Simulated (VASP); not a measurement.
# ScZn (P1) in VASP: a series of runs

ScZn is run at these levels: PBEsol; tasks: single point.

All numbers are computed with VASP 6.6.1; they aren't measurements. Logs are shortened: lines on timing, memory, paths and dates and some standing lists are left out, and cuts for length are marked.

## 1. The cell of the first run

The typed cell holds 4 atoms: a = 6.668 Å, b = 3.334 Å, c = 3.334 Å, α = 90.00°, β = 90.00°, γ = 90.00°.

## 2. Single point, PBEsol

The input, INCAR:

```
SYSTEM = ScZn
ALGO = Normal ; EDIFF = 1E-7
ENCUT = 520 ; GGA = PS
ISIF = 2 ; ISMEAR = -1
LASPH = .True. ; LCHARG = .True.
LELF = .True. ; LREAL = .False.
LVHAR = .True. ; LWAVE = .False.
NBANDS = 31 ; NELM = 100
PREC = Accurate ; SIGMA = 0.08
```

The input, KPOINTS:

```
k-points
0
Gamma
  3 6 6
  0 0 0
```

The input, POSCAR:

```
ScZn
1.0
    6.6680373800      0.0000000000      0.0000000000
    0.0000000000      3.3340186900      0.0000000000
    0.0000000000      0.0000000000      3.3340186900
Sc Zn
2 2
Direct
    0.0006879086     -0.0214773841      0.0361953580
    0.5031607966     -0.0048823961     -0.0094480574
    0.2528115702      0.5066768237      0.4928562653
    0.7445420169      0.5114485426      0.4887522091
```

Potentials or basis: VASP PAW PBE potentials, release 64 (Sc_sv, Zn).

Run with:

```sh
cat potpaw_PBE.64/Sc_sv/POTCAR potpaw_PBE.64/Zn/POTCAR > POTCAR
mpirun -np 1 vasp_std > vasp.out
```

OUTCAR:

```text
SYSTEM = ScZn
   EDIFF = 1E-7
   ENCUT = 520
   GGA = PS
   ISIF = 2
   ISMEAR = -1
   LASPH = .True.
   LREAL = .False.
   NELM = 100
   PREC = Accurate

 ion  position               nearest neighbor table
   1  0.001  0.979  0.036-   4 2.76   3 2.76   3 2.87   4 2.89   3 2.93   4 2.95   3 3.03   4 3.07
                             2 3.32   2 3.35
   2  0.503  0.995  0.991-   4 2.82   4 2.83   3 2.86   3 2.87   4 2.88   4 2.89   3 2.91   3 2.92
                             1 3.32   1 3.35
   3  0.253  0.507  0.493-   1 2.76   2 2.86   2 2.87   1 2.87   2 2.91   2 2.92   1 2.93   1 3.03

   4  0.745  0.511  0.489-   1 2.76   2 2.82   2 2.83   2 2.88   1 2.89   2 2.89   1 2.95   1 3.07

  LATTYP: Found a simple tetragonal cell.
 ALAT       =     3.3340186900
 C/A-ratio  =     2.0000000000

  Lattice vectors:

 A1 = (   0.0000000000,   3.3340186900,   0.0000000000)
 A2 = (   0.0000000000,   0.0000000000,   3.3340186900)
 A3 = (   6.6680373800,   0.0000000000,   0.0000000000)

Analysis of symmetry for initial positions (statically):
=====================================================================
 Subroutine PRICEL returns:
 Original cell was already a primitive cell.

 Routine SETGRP: Setting up the symmetry group for a
 simple tetragonal supercell.

 Subroutine GETGRP returns: Found  1 space group operations
 (whereof  1 operations were pure point group operations)
 out of a pool of 16 trial point group operations.

The static configuration has the point symmetry C_1 .

Analysis of symmetry for dynamics (positions and initial velocities):
=====================================================================
 Subroutine PRICEL returns:
 Original cell was already a primitive cell.

 Routine SETGRP: Setting up the symmetry group for a
 simple tetragonal supercell.

 Subroutine GETGRP returns: Found  1 space group operations
 (whereof  1 operations were pure point group operations)
 out of a pool of 16 trial point group operations.

The dynamic configuration has the point symmetry C_1 .

 Subroutine INISYM returns: Found  1 space group operations
 (whereof  1 operations are pure point group operations),
 and found     1 'primitive' translations

----------------------------------------------------------------------------------------

                                     Primitive cell

  volume of cell :      74.1198

  direct lattice vectors                    reciprocal lattice vectors
     6.668037380  0.000000000  0.000000000     0.149969165  0.000000000  0.000000000
     0.000000000  3.334018690  0.000000000     0.000000000  0.299938331  0.000000000
     0.000000000  0.000000000  3.334018690     0.000000000  0.000000000  0.299938331

  length of vectors
     6.668037380  3.334018690  3.334018690     0.149969165  0.299938331  0.299938331

  position of ions in fractional coordinates (direct lattice)
     0.000687909  0.978522616  0.036195358
     0.503160797  0.995117604  0.990551943
     0.252811570  0.506676824  0.492856265
     0.744542017  0.511448543  0.488752209

  ion indices of the primitive-cell ions
   primitive index   ion index
                 1           1
                 2           2
                 3           3
                 4           4

----------------------------------------------------------------------------------------

 KPOINTS: k-points

Automatic generation of k-mesh.
 Grid dimensions read from file:
 generate k-points for:    3    6    6

 Generating k-lattice:

  Cartesian coordinates                     Fractional coordinates (reciprocal lattice)
     0.049989722  0.000000000  0.000000000     0.333333333  0.000000000  0.000000000
     0.000000000  0.049989722  0.000000000     0.000000000  0.166666667  0.000000000
     0.000000000  0.000000000  0.049989722     0.000000000  0.000000000  0.166666667

  Length of vectors
     0.049989722  0.049989722  0.049989722

  Shift w.r.t. Gamma in fractional coordinates (k-lattice)
     0.000000000  0.000000000  0.000000000

 Subroutine IBZKPT returns following result:
 ===========================================

 Found     56 irreducible k-points:

 Following reciprocal coordinates:
            Coordinates               Weight
  0.000000  0.000000  0.000000      1.000000
  0.333333  0.000000  0.000000      2.000000
  0.000000  0.166667  0.000000      2.000000
  0.000000  0.000000  0.166667      2.000000
  0.333333  0.166667  0.000000      2.000000
  0.333333  0.000000  0.166667      2.000000
[... 16 lines left out ...]
  0.333333 -0.166667 -0.166667      2.000000
  0.333333  0.166667 -0.166667      2.000000
 [... further k-points ...]
   k-points           NKPTS =     56   k-points in BZ     NKDIM =     56   number of bands    NBANDS=     31
   number of dos      NEDOS =    301   number of ions     NIONS =      4
   total plane-waves  NPLWV =  39200
   dimension x,y,z NGX =    50 NGY =   28 NGZ =   28
   dimension x,y,z NGXF=   100 NGYF=   56 NGZF=   56
   ions per type =               2   2
   NGX,Y,Z   is equivalent  to a cutoff of  12.47, 13.96, 13.96 a.u.
   NGXF,Y,Z  is equivalent  to a cutoff of  24.93, 27.92, 27.92 a.u.
 SYSTEM =  ScZn
   PREC   = accura    normal or accurate (medium, high low for compatibility)
   ISTART =      0    job   : 0-new  1-cont  2-samecut
   ICHARG =      2    charge: 1-file 2-atom 10-const
   ISPIN  =      1    spin polarized calculation?
   LNONCOLLINEAR =      F non collinear calculations
   LSORBIT =      F    spin-orbit coupling
   LASPH  =      T    aspherical Exc in radial PAW
   ENCUT  =  520.0 eV  38.22 Ry    6.18 a.u.  12.40  6.20  6.20*2*pi/ulx,y,z
   NELM   =    100;   NELMIN=  2; NELMDL= -5     # of ELM steps
   EDIFF  = 0.1E-06   stopping-criterion for ELM
   LREAL  =      F    real-space projection
   EDIFFG = 0.1E-05   stopping-criterion for IOM
   NSW    =      0    number of steps for IOM
   IBRION =     -1    ionic relax: 0-MD 1-quasi-New 2-CG
   NFREE  =      0    steps in history (QN), initial steepest desc. (CG)
   ISIF   =      2    stress and relaxation
   ISYM   =      2    0-nonsym 1-usesym 2-fastsym
   POTIM  = 0.5000    time-step for ionic-motion
   TEBEG  =    0.0;   TEEND  =   0.0 temperature during run
   PSTRESS=    0.0 pullay stress
   NELECT =      46.0000    total number of electrons
   NUPDOWN=      -1.0000    fix difference up-down
   EMIN   =  10.00;   EMAX   =-10.00  energy-range for DOS
   EFERMI =   0.00;   METHOD = LEGACY
   ISMEAR =    -1;   SIGMA  =   0.08  broadening in eV -4-tet -1-fermi 0-gaus
   EFERMI_NEDOS =   21; number of points for ismear=-14 and -15
   IALGO  =     38    algorithm
   IMIX   =      4    mixing-type and parameters
     AMIX     =   0.40;   BMIX     =  1.00
     AMIX_MAG =   1.60;   BMIX_MAG =  1.00
  volume/ion in A,a.u.               =      18.53       125.05
  Fermi-wavevector in a.u.,A,eV,Ry     =   1.396420  2.638851 26.531211  1.949989
  Thomas-Fermi vector in A             =   2.519776
   LORBIT       =      0    0 simple, 1 ext, 2 COOP (PROOUT), +10 PAW based schemes
   GGA     = PS    functional components
   LHFCALC =     F    Hartree Fock is set to
   AEXX    =    0.0000 exact exchange contribution
   IVDW    =     0    specifies the selected vdW correction
   LEPSILON=     F    determine dielectric tensor
   LRPA    =     F    only Hartree local field effects (RPA)
 non-spin polarized calculation
  energy-cutoff  :      520.00
  volume of cell :       74.12
 maximum number of plane-waves:      2041
 NGX is ok and might be reduce to    50
   NGX = 25   NGY = 13   NGZ = 13

 number of electron      45.9999992 magnetization

 Free energy of the ion-electron system (eV)
  ---------------------------------------------------
  ext. energy  EPLUGINS =         0.00000000
  ---------------------------------------------------
  free energy    TOTEN  =       -17.90838579 eV

  energy without entropy =      -17.83136651  energy(sigma->0) =      -17.86987615

 E-fermi :   3.6247     XC(G=0): -10.9947

 val. band max:        3.6201462406   @ k =   0.0000   0.1667   0.1667
 cond. band min:       3.6323319765   @ k =   0.3333  -0.1667   0.1667
 fundamental gap:      0.0121857359
 Fermi energy:         3.6246931318

 k-point     1 :       0.0000    0.0000    0.0000
  band No.  band energies     occupation
      1     -45.8066      2.00000
      2     -45.7707      2.00000
      3     -24.6260      2.00000
      4     -24.4445      2.00000
      5     -24.4394      2.00000
      6     -24.4353      2.00000
[... 23 lines left out ...]
     30       6.6054      0.00000
     31       7.5186      0.00000

 k-point     2 :       0.3333    0.0000    0.0000
  band No.  band energies     occupation
      1     -45.8051      2.00000
      2     -45.7722      2.00000
      3     -24.5804      2.00000
      4     -24.4823      2.00000
      5     -24.4431      2.00000
      6     -24.4378      2.00000
[... 23 lines left out ...]
     30       6.5996      0.00000
     31       7.2793      0.00000

 k-point     3 :       0.0000    0.1667    0.0000
  band No.  band energies     occupation
      1     -45.8025      2.00000
      2     -45.7667      2.00000
      3     -24.6189      2.00000
      4     -24.4884      2.00000
      5     -24.4537      2.00000
      6     -24.4386      2.00000
[... 23 lines left out ...]
     30       6.5516      0.00000
     31       7.4985      0.00000

 k-point     4 :       0.0000    0.0000    0.1667
  band No.  band energies     occupation
      1     -45.8025      2.00000
      2     -45.7667      2.00000
      3     -24.6188      2.00000
      4     -24.4901      2.00000
      5     -24.4548      2.00000
      6     -24.4368      2.00000
[... 23 lines left out ...]
     30       6.5748      0.00000
     31       7.4345      0.00000

 k-point     5 :       0.3333    0.1667    0.0000
  band No.  band energies     occupation
      1     -45.8011      2.00000
      2     -45.7681      2.00000
      3     -24.5742      2.00000
      4     -24.4868      2.00000
      5     -24.4771      2.00000
      6     -24.4556      2.00000
[... 23 lines left out ...]
     30       6.3356      0.00000
     31       7.4972      0.00000
[... 542 lines left out ...]
     30       5.9329      0.00000
     31       7.8813      0.00000

 k-point    22 :       0.3333   -0.1667    0.1667
  band No.  band energies     occupation
      1     -45.7971      2.00000
      2     -45.7641      2.00000
      3     -24.5682      2.00000
      4     -24.4880      2.00000
      5     -24.4781      2.00000
      6     -24.4721      2.00000
[... 23 lines left out ...]
     30       5.9325      0.00000
     31       7.8756      0.00000

 k-point    23 :       0.3333   -0.1667   -0.1667
  band No.  band energies     occupation
      1     -45.7971      2.00000
      2     -45.7641      2.00000
      3     -24.5683      2.00000
      4     -24.4842      2.00000
      5     -24.4820      2.00000
      6     -24.4717      2.00000
[... 23 lines left out ...]
     30       5.9314      0.00000
     31       7.8777      0.00000

 k-point    24 :       0.3333    0.1667   -0.1667
  band No.  band energies     occupation
      1     -45.7971      2.00000
      2     -45.7641      2.00000
      3     -24.5683      2.00000
      4     -24.4876      2.00000
      5     -24.4781      2.00000
      6     -24.4723      2.00000
[... 23 lines left out ...]
     30       5.9300      0.00000
     31       7.8718      0.00000

 [... further k-points ...]
[... 5 lines left out ...]
  --------------------------------------------------------------------------------------
  -------------------------------------------------------------------------------------
  Total       -0.8079677     -0.8151097     -0.8618305     -0.0346558     -0.1719556      0.0287302
  in kB      -17.4650774    -17.6194590    -18.6293786     -0.7491208     -3.7170017      0.6210340
  external PRESSURE =     -17.9046383 kB  Pullay stress =       0.0000000 kB

 VOLUME and BASIS-vectors are now :
 -----------------------------------------------------------------------------
  energy-cutoff  :      520.00
  volume of cell :       74.12
      direct lattice vectors                 reciprocal lattice vectors
     6.668037380  0.000000000  0.000000000     0.149969165  0.000000000  0.000000000
     0.000000000  3.334018690  0.000000000     0.000000000  0.299938331  0.000000000
     0.000000000  0.000000000  3.334018690     0.000000000  0.000000000  0.299938331

 POSITION                                       TOTAL-FORCE (eV/Angst)
 -----------------------------------------------------------------------------------
      0.00459      3.26241      0.12068        -0.005291      0.384862     -0.585018
      3.35509      3.31774      3.30252        -0.142587      0.155360      0.068063
      1.68576      1.68927      1.64319         0.046422     -0.235872      0.238419
      4.96463      1.70518      1.62951         0.101456     -0.304349      0.278536
 -----------------------------------------------------------------------------------
    total drift:                               -0.001312      0.000050      0.000204

  FREE ENERGIE OF THE ION-ELECTRON SYSTEM (eV)
  ---------------------------------------------------
  free  energy   TOTEN  =       -17.9083857923 eV

  energy  without entropy=      -17.8313665058  energy(sigma->0) =      -17.86987615
```

Run time: 94 s. Hardware: 1 thread of AMD EPYC 9R45 (Zen 5), shared host; peak memory 0.23 GiB.

What came out:

* Free energy: -17.9084 eV
* Pressure: -1.8 GPa
* Largest force: 0.700 eV/Å
* Band gap on the k mesh: zero (band 23 reaches 3.77 eV, above the bottom of band 24 at 2.67 eV)

Forces in eV/Å, atoms in the order of the input:
```
Sc  -0.005  0.385 -0.585
Sc  -0.143  0.155  0.068
Zn   0.046 -0.236  0.238
Zn   0.101 -0.304  0.279
```

Stress tensor (GPa, compression positive):
```
-1.75 -0.07  0.06
-0.07 -1.76 -0.37
 0.06 -0.37 -1.86
```

Caveat: the PAW data sets were made with another functional, which shifts forces and pressure a little.

## 3. Single point, PBEsol

The input, INCAR:

```
SYSTEM = ScZn
  PREC = Accurate
  ENCUT = 520
  EDIFF = 1E-7
  ISMEAR = -1
  SIGMA = 0.08
  LREAL = .FALSE.
  LASPH = .TRUE.
  NELM = 100
  ALGO = Normal
  ISIF = 2
  LWAVE = .FALSE.
  LCHARG = .FALSE.
  GGA = PS
  NBANDS = 31
```

The input, KPOINTS:

```
Automatic mesh
0
G
  3 6 6
  0 0 0
```

The input, POSCAR:

```
ScZn
1.0
    6.6680373800      0.0000000000      0.0000000000
    0.0000000000      3.3340186900      0.0000000000
    0.0000000000      0.0000000000      3.3340186900
Sc Zn
2 2
Direct
    0.0009466054     -0.0258402871      0.0443191877
    0.5036141534     -0.0050290660     -0.0126445002
    0.2542011845      0.5074956553      0.4918646692
    0.7426627533      0.5137304734      0.4863554019
```

Potentials or basis: VASP PAW PBE potentials, release 64 (Sc_sv, Zn).

Run with:

```sh
cat potpaw_PBE.64/Sc_sv/POTCAR potpaw_PBE.64/Zn/POTCAR > POTCAR
mpirun -np 1 vasp_std > vasp.out
```

Wall time 96 s (1 thread of AMD EPYC 9R45 (Zen 5), shared host); peak memory 0.23 GiB.

Results (log left out):

| Property | Result |
| --- | --- |
| Free energy | -17.8759 eV |
| Pressure | -1.6 GPa |
| Largest force | 0.840 eV/Å |
| Band gap on the k mesh | zero (band 23 reaches 3.77 eV, above the bottom of band 24 at 2.67 eV) |

Forces in eV/Å, atoms in the order of the input:
```
Sc  -0.009  0.460 -0.703
Sc  -0.163  0.177  0.103
Zn   0.053 -0.274  0.274
Zn   0.119 -0.363  0.325
```

Stress tensor (GPa, compression positive):
```
-1.53 -0.11  0.09
-0.11 -1.54 -0.52
 0.09 -0.52 -1.70
```

Levels at points of the mesh, in eV from the Fermi level:
| k point | band 19 | band 20 | band 21 | band 22 | band 23 | band 24 | band 25 | band 26 | band 27 | band 28 |
| --- | --- | --- | --- | --- | --- | --- | --- | --- | --- | --- |
| (0.00, 0.00, 0.00) | -6.85 | -4.44 | -3.65 | 0.06 | 0.09 | 0.34 | 1.23 | 1.27 | 2.89 | 2.94 |
| (0.00, 0.50, 0.00) | -4.45 | -3.65 | -3.59 | -0.63 | -0.62 | 0.24 | 0.39 | 1.21 | 1.26 | 2.13 |
| (0.00, 0.00, 0.50) | -4.46 | -3.64 | -3.58 | -0.65 | -0.64 | 0.25 | 0.42 | 1.24 | 1.25 | 2.13 |
| (0.00, 0.50, 0.50) | -3.58 | -1.73 | -1.71 | -1.71 | -0.64 | -0.60 | 0.29 | 0.68 | 2.10 | 2.27 |

Caveat: the PAW data sets were made with another functional, which shifts forces and pressure a little.

## 4. Single point, PBEsol

The input, INCAR:

```
PREC = Accurate ; ENCUT = 520
EDIFF = 1E-6 ; ISMEAR = -1
SIGMA = 0.08 ; LREAL = F
LASPH = T ; NELM = 100
ALGO = Normal ; ISIF = 2
LWAVE = F ; LCHARG = F
GGA = PS ; NBANDS = 31
```

The input, KPOINTS:

```
regular mesh
0
Gamma
  3 6 6
```

The input, POSCAR:

```
ScZn
1.0
    6.6680373800      0.0000000000      0.0000000000
    0.0000000000      3.3340186900      0.0000000000
    0.0000000000      0.0000000000      3.3340186900
Sc Zn
2 2
Direct
    0.0006880585     -0.0214788838      0.0361977575
    0.5031609466     -0.0048826961     -0.0094492572
    0.2528114202      0.5066771236      0.4928556654
    0.7445420169      0.5114491425      0.4887516092
```

Run with:

```sh
cat potpaw_PBE.64/Sc_sv/POTCAR potpaw_PBE.64/Zn/POTCAR > POTCAR
mpirun -np 1 vasp_std > vasp.out
```

Run time: 86 s. Hardware: 1 thread of AMD EPYC 9R45 (Zen 5), shared host; peak memory 0.23 GiB.

Results (log left out):

| Quantity | Value |
| --- | --- |
| Free energy | -17.9084 eV |
| Pressure | -1.8 GPa |
| Largest force | 0.700 eV/Å |
| Band gap on the k mesh | zero (band 23 reaches 3.77 eV, above the bottom of band 24 at 2.67 eV) |

Forces in eV/Å, atoms in the order of the input:
```
Sc  -0.005  0.385 -0.585
Sc  -0.143  0.155  0.068
Zn   0.046 -0.236  0.238
Zn   0.101 -0.304  0.279
```

Stress tensor (GPa, compression positive):
```
-1.77 -0.07  0.06
-0.07 -1.79 -0.37
 0.06 -0.37 -1.89
```

Levels at points of the mesh, in eV from the Fermi level:
| k point | band 19 | band 20 | band 21 | band 22 | band 23 | band 24 | band 25 | band 26 | band 27 | band 28 |
| --- | --- | --- | --- | --- | --- | --- | --- | --- | --- | --- |
| (0.00, 0.00, 0.00) | -6.85 | -4.44 | -3.65 | 0.06 | 0.08 | 0.35 | 1.22 | 1.25 | 2.91 | 2.94 |
| (0.00, 0.50, 0.00) | -4.45 | -3.65 | -3.59 | -0.63 | -0.61 | 0.24 | 0.38 | 1.21 | 1.24 | 2.13 |
| (0.00, 0.00, 0.50) | -4.45 | -3.65 | -3.58 | -0.64 | -0.63 | 0.25 | 0.39 | 1.23 | 1.23 | 2.13 |
| (0.00, 0.50, 0.50) | -3.58 | -1.73 | -1.71 | -1.71 | -0.63 | -0.60 | 0.27 | 0.72 | 2.11 | 2.22 |

Caveat: the PAW data sets were made with another functional, which shifts forces and pressure a little.

## 5. Single point, PBEsol

The input, INCAR:

```
SYSTEM = ScZn
PREC = Accurate ; ENCUT = 520
EDIFF = 1E-7 ; ISMEAR = -1
SIGMA = 0.08 ; LREAL = .FALSE.
LASPH = .TRUE. ; NELM = 100
ALGO = Normal ; ISIF = 2
LWAVE = .FALSE. ; LCHARG = .FALSE.
GGA = PS ; NBANDS = 31
```

The input, KPOINTS:

```
Automatic mesh
0
G
  3 6 6
  0 0 0
```

The input, POSCAR:

```
ScZn
1.0
    6.6680373800      0.0000000000      0.0000000000
    0.0000000000      3.3340186900      0.0000000000
    0.0000000000      0.0000000000      3.3340186900
Sc Zn
2 2
Direct
    0.0009469053     -0.0258447861      0.0443263862
    0.5036144533     -0.0050293659     -0.0126474996
    0.2542005846      0.5074971550      0.4918631695
    0.7426629033      0.5137322730      0.4863542022
```

Run with:

```sh
cat potpaw_PBE.64/Sc_sv/POTCAR potpaw_PBE.64/Zn/POTCAR > POTCAR
mpirun -np 1 vasp_std > vasp.out
```

Wall time 97 s (1 thread of AMD EPYC 9R45 (Zen 5), shared host); peak memory 0.23 GiB.

Results (log left out):

```yaml
Free_energy: -17.8759 eV
Pressure: -1.6 GPa
Largest_force: 0.840 eV/Å
Band_gap_on_the_k_mesh: zero (band 23 reaches 3.77 eV, above the bottom of band 24 at 2.67 eV)
```

Forces in eV/Å, atoms in the order of the input:
```
Sc  -0.009  0.460 -0.703
Sc  -0.163  0.177  0.103
Zn   0.053 -0.274  0.274
Zn   0.119 -0.363  0.325
```

Stress tensor (GPa, compression positive):
```
-1.53 -0.11  0.09
-0.11 -1.54 -0.52
 0.09 -0.52 -1.70
```

Levels at points of the mesh, in eV from the Fermi level:
| k point | band 20 | band 21 | band 22 | band 23 | band 24 | band 25 | band 26 | band 27 |
| --- | --- | --- | --- | --- | --- | --- | --- | --- |
| (0.00, 0.00, 0.00) | -4.44 | -3.65 | 0.06 | 0.09 | 0.34 | 1.23 | 1.27 | 2.89 |
| (0.00, 0.50, 0.00) | -3.65 | -3.59 | -0.63 | -0.62 | 0.24 | 0.39 | 1.21 | 1.26 |
| (0.00, 0.00, 0.50) | -3.64 | -3.58 | -0.65 | -0.64 | 0.25 | 0.42 | 1.24 | 1.25 |
| (0.00, 0.50, 0.50) | -1.73 | -1.71 | -1.71 | -0.64 | -0.60 | 0.29 | 0.68 | 2.10 |

Caveat: the PAW data sets were made with another functional, which shifts forces and pressure a little.
